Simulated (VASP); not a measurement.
# Ta3Ru2 (P-6m2) in VASP: single point with PBE

Aim: the single point of Ta3Ru2 with PBE.

Everything below comes from runs of VASP 6.6.1. Logs are shortened: lines on timing, memory, paths and dates and some standing lists are left out, and cuts for length are marked.

### 1 The cell of the first run

The structure is hexagonal, space group P-6m2 (No. 187). The conventional cell has a = 2.844 Å, b = 2.844 Å, c = 23.711 Å, α = 90.00°, β = 90.00°, γ = 120.00°. Ta (site symmetry 3m) has 12 Ta at 2.84 to 3.08 Å within 3.7 Å. Ta (site symmetry 3m) has 3 Ru at 2.84 Å and 9 Ta at 2.84 to 3.08 Å within 3.7 Å. Within 3.7 Å of Ta (site symmetry 3m) lie 3 Ru at 2.79 Å and 9 Ta at 2.84 to 3.07 Å. Ru (site symmetry 3m) has 9 Ru at 2.65 to 2.84 Å and 3 Ta at 2.84 Å within 3.5 Å. Within 3.7 Å of Ru (site symmetry -6m2) lie 6 Ta at 2.79 Å and 6 Ru at 2.84 Å. Ru (site symmetry -6m2) has 12 Ru at 2.65 to 2.84 Å within 3.5 Å.

### 2 Single point, PBE, collinear spin, ferromagnetic start

The input, INCAR:

```
SYSTEM = Ta3Ru2
  ALGO = Normal
  EDIFF = 1E-6
  ENCUT = 500
  GGA = PE
  GGA_COMPAT = .FALSE.
  ISIF = 2
  ISMEAR = 0
  ISPIN = 2
  LASPH = .TRUE.
  LCHARG = .TRUE.
  LELF = .TRUE.
  LMAXMIX = 4
  LORBIT = 11
  LREAL = .FALSE.
  LVHAR = .TRUE.
  LWAVE = .FALSE.
  MAGMOM = 0 0 0 0 0 0 1 1 1 1
  NBANDS = 76
  NELM = 200
  PREC = Accurate
  SIGMA = 0.1
```

The input, KPOINTS:

```
k-points
0
G
  6 6 1
  0 0 0
```

The input, POSCAR:

```
Ta3Ru2
1.0
    2.8437882660      0.0000000000      0.0000000000
   -1.4218941330      2.4627928813      0.0000000000
    0.0000000000      0.0000000000     23.7113930485
Ta Ru
6 4
Direct
    0.6666666667      0.3333333333      0.2955379836
    0.6666666667      0.3333333333      0.7044620164
    0.3333333333      0.6666666667      0.1857447835
    0.3333333333      0.6666666667      0.4051190919
    0.3333333333      0.6666666667      0.5948809081
    0.3333333333      0.6666666667      0.8142552165
    0.6666666667      0.3333333333      0.0879149297
    0.6666666667      0.3333333333      0.5000000000
    0.6666666667      0.3333333333      0.9120850703
    0.3333333333      0.6666666667      0.0000000000
```

Potentials or basis: VASP PAW PBE potentials, release 64 (Ta_pv, Ru_pv).

Started as:

```bash
> cat potpaw_PBE.64/Ta_pv/POTCAR potpaw_PBE.64/Ru_pv/POTCAR > POTCAR
> mpirun -np 1 vasp_std > vasp.out
```

OUTCAR:

```text
SYSTEM = Ta3Ru2
   EDIFF = 1E-6
   ENCUT = 500
   GGA = PE
   ISIF = 2
   ISMEAR = 0
   ISPIN = 2
   LASPH = .TRUE.
   LORBIT = 11
   LREAL = .FALSE.
   NELM = 200
   PREC = Accurate

 ion  position               nearest neighbor table
   1  0.667  0.333  0.296-   4 3.07   4 3.07   4 3.07   3 3.08   3 3.08   3 3.08
   2  0.667  0.333  0.704-   5 3.07   5 3.07   5 3.07   6 3.08   6 3.08   6 3.08
   3  0.333  0.667  0.186-   7 2.84   7 2.84   7 2.84   1 3.08   1 3.08   1 3.08
   4  0.333  0.667  0.405-   8 2.79   8 2.79   8 2.79   1 3.07   1 3.07   1 3.07
   5  0.333  0.667  0.595-   8 2.79   8 2.79   8 2.79   2 3.07   2 3.07   2 3.07
   6  0.333  0.667  0.814-   9 2.84   9 2.84   9 2.84   2 3.08   2 3.08   2 3.08
   7  0.667  0.333  0.088-  10 2.65  10 2.65  10 2.65   3 2.84   3 2.84   3 2.84
   8  0.667  0.333  0.500-   4 2.79   5 2.79   4 2.79   5 2.79   4 2.79   5 2.79
   9  0.667  0.333  0.912-  10 2.65  10 2.65  10 2.65   6 2.84   6 2.84   6 2.84
  10  0.333  0.667  0.000-   7 2.65   9 2.65   7 2.65   9 2.65   7 2.65   9 2.65

  LATTYP: Found a hexagonal cell.
 ALAT       =     2.8437882660
 C/A-ratio  =     8.3379600837

  Lattice vectors:

 A1 = (   2.8437882660,   0.0000000000,   0.0000000000)
 A2 = (  -1.4218941330,   2.4627928813,   0.0000000000)
 A3 = (   0.0000000000,   0.0000000000,  23.7113930485)

Analysis of symmetry for initial positions (statically):
=====================================================================
 Subroutine PRICEL returns:
 Original cell was already a primitive cell.

 Routine SETGRP: Setting up the symmetry group for a
 hexagonal supercell.

 Subroutine GETGRP returns: Found 12 space group operations
 (whereof 12 operations were pure point group operations)
 out of a pool of 24 trial point group operations.

The static configuration has the point symmetry D_3h.

Analysis of symmetry for dynamics (positions and initial velocities):
=====================================================================
 Subroutine PRICEL returns:
 Original cell was already a primitive cell.

 Routine SETGRP: Setting up the symmetry group for a
 hexagonal supercell.

 Subroutine GETGRP returns: Found 12 space group operations
 (whereof 12 operations were pure point group operations)
 out of a pool of 24 trial point group operations.

The dynamic configuration has the point symmetry D_3h.

Analysis of structural, dynamic, and magnetic symmetry:
=====================================================================
 Subroutine PRICEL returns:
 Original cell was already a primitive cell.

[... 157 lines left out ...]
 cond. band min:       7.8907676232   @ k =   0.5000   0.0000   0.0000
 fundamental gap:      0.0083556627
 Fermi energy:         7.8854131719

 spin component 1

 k-point     1 :       0.0000    0.0000    0.0000
  band No.  band energies     occupation
      1     -35.3526      1.00000
      2     -34.8255      1.00000
      3     -34.8255      1.00000
      4     -34.8104      1.00000
      5     -34.5838      1.00000
      6     -34.5838      1.00000
[... 521 lines left out ...]
     72      10.3178      0.00000
     73      10.6137      0.00000
 Fermi energy:         7.8854131719

 spin component 2

 k-point     1 :       0.0000    0.0000    0.0000
  band No.  band energies     occupation
      1     -35.3339      1.00000
      2     -34.8092      1.00000
      3     -34.8092      1.00000
      4     -34.7751      1.00000
      5     -34.5379      1.00000
      6     -34.5379      1.00000
[... 521 lines left out ...]
     72      10.3180      0.00000
     73      10.6181      0.00000
 [bands above 73 left out]

------------------------ aborting loop because EDIFF is reached ----------------------------------------

  FORCE on cell =-STRESS in cart. coord.  units (eV):
  Direction    XX          YY          ZZ          XY          YZ          ZX
  --------------------------------------------------------------------------------------
  -------------------------------------------------------------------------------------
  Total        0.0722663      0.0722663      0.1513772     -0.0000000      0.0000000      0.0000000
  in kB        0.6972106      0.6972106      1.4604575     -0.0000000      0.0000000      0.0000000
  external PRESSURE =       0.9516262 kB  Pullay stress =       0.0000000 kB

 VOLUME and BASIS-vectors are now :
 -----------------------------------------------------------------------------
  energy-cutoff  :      500.00
  volume of cell :      166.07
      direct lattice vectors                 reciprocal lattice vectors
     2.843788266  0.000000000  0.000000000     0.351643620  0.203021539  0.000000000
    -1.421894133  2.462792881  0.000000000     0.000000000  0.406043077  0.000000000
     0.000000000  0.000000000 23.711393048     0.000000000  0.000000000  0.042173819

 POSITION                                       TOTAL-FORCE (eV/Angst)
 -----------------------------------------------------------------------------------
      1.42189      0.82093      7.00762         0.000000     -0.000000      0.003813
      1.42189      0.82093     16.70378         0.000000     -0.000000     -0.003813
     -0.00000      1.64186      4.40427        -0.000000      0.000000     -0.007212
     -0.00000      1.64186      9.60594         0.000000     -0.000000     -0.007177
     -0.00000      1.64186     14.10546         0.000000     -0.000000      0.007177
     -0.00000      1.64186     19.30713        -0.000000     -0.000000      0.007212
      1.42189      0.82093      2.08459        -0.000000      0.000000     -0.000522
      1.42189      0.82093     11.85570         0.000000     -0.000000      0.000000
      1.42189      0.82093     21.62681        -0.000000      0.000000      0.000522
     -0.00000      1.64186      0.00000         0.000000     -0.000000      0.000000
 -----------------------------------------------------------------------------------
    total drift:                               -0.000000      0.000000      0.000000

  FREE ENERGIE OF THE ION-ELECTRON SYSTEM (eV)
  ---------------------------------------------------
  free  energy   TOTEN  =      -106.2608654356 eV

  energy  without entropy=     -106.1746025999  energy(sigma->0) =     -106.21773402

 total charge

# of ion       s       p       d       tot
------------------------------------------
    1        0.382   6.157   2.399   8.939
    2        0.382   6.157   2.399   8.939
    3        0.384   6.179   2.378   8.941
    4        0.388   6.163   2.424   8.976
    5        0.388   6.163   2.424   8.976
    6        0.384   6.179   2.378   8.941
    7        0.378   6.261   5.916  12.555
    8        0.389   6.244   6.028  12.661
    9        0.378   6.261   5.916  12.555
   10        0.383   6.267   5.889  12.540
--------------------------------------------------
tot          3.838  62.032  38.153 104.023

 magnetization (x)

# of ion       s       p       d       tot
------------------------------------------
    1       -0.000  -0.000  -0.000  -0.000
    2       -0.000  -0.000  -0.000  -0.000
    3        0.000   0.000   0.006   0.007
    4       -0.000  -0.000   0.000   0.000
    5       -0.000  -0.000   0.000   0.000
    6        0.000   0.000   0.006   0.007
    7        0.000   0.001   0.053   0.054
    8       -0.000  -0.000   0.000   0.000
    9        0.000   0.001   0.053   0.054
   10       -0.000  -0.000   0.016   0.016
--------------------------------------------------
tot          0.000   0.002   0.135   0.137
```

It took 17 min on 1 thread of Oxide Virtual Turin-like, shared host; peak memory 0.43 GiB.

Results:

* Free energy: -106.2609 eV
* Pressure: 0.1 GPa
* Largest force: 0.007 eV/Å
* Net moment: 0.15 μB per cell
* Site moments: Ta -0.00, +0.01, +0.00 (each value once); Ru +0.05, +0.00, +0.02 (each value once) μB
* Valence electrons inside the program's atomic spheres: Ta 8.94, 8.98 (each value once); Ru 12.55, 12.66, 12.54 (each value once)

Forces on the atoms (eV/Å):
```
Ta   0.000  0.000  0.004
Ta   0.000  0.000 -0.004
Ta   0.000  0.000 -0.007
Ta   0.000  0.000 -0.007
Ta   0.000  0.000  0.007
Ta   0.000  0.000  0.007
Ru   0.000  0.000 -0.001
Ru   0.000  0.000  0.000
Ru   0.000  0.000  0.001
Ru   0.000  0.000  0.000
```

Stress tensor (GPa, compression positive):
```
0.07 0.00 0.00
0.00 0.07 0.00
0.00 0.00 0.15
```

Levels at points of the mesh, in eV from the Fermi level:
Spin up:
```csv
k point,band 58,band 59,band 60,band 61,band 62,band 63,band 64,band 65,band 66,band 67
"(0.00, 0.00, 0.00)",-0.78,-0.78,-0.54,-0.04,-0.04,0.42,0.48,0.48,0.63,0.63
"(0.50, 0.00, 0.00)",0.51,0.73,0.75,0.95,0.99,1.22,1.27,1.36,1.38,1.65
```
Spin down:
```
           k point  band 60  band 61  band 62  band 63  band 64  band 65
(0.00, 0.00, 0.00)    -0.53    -0.01    -0.01     0.42     0.49     0.49
(0.50, 0.00, 0.00)     0.75     0.98     1.00     1.23     1.27     1.40
```

Caveat: the k points lie up to 0.43 Å⁻¹ apart; spin-orbit coupling is left out, which moves the levels of the heavy elements.
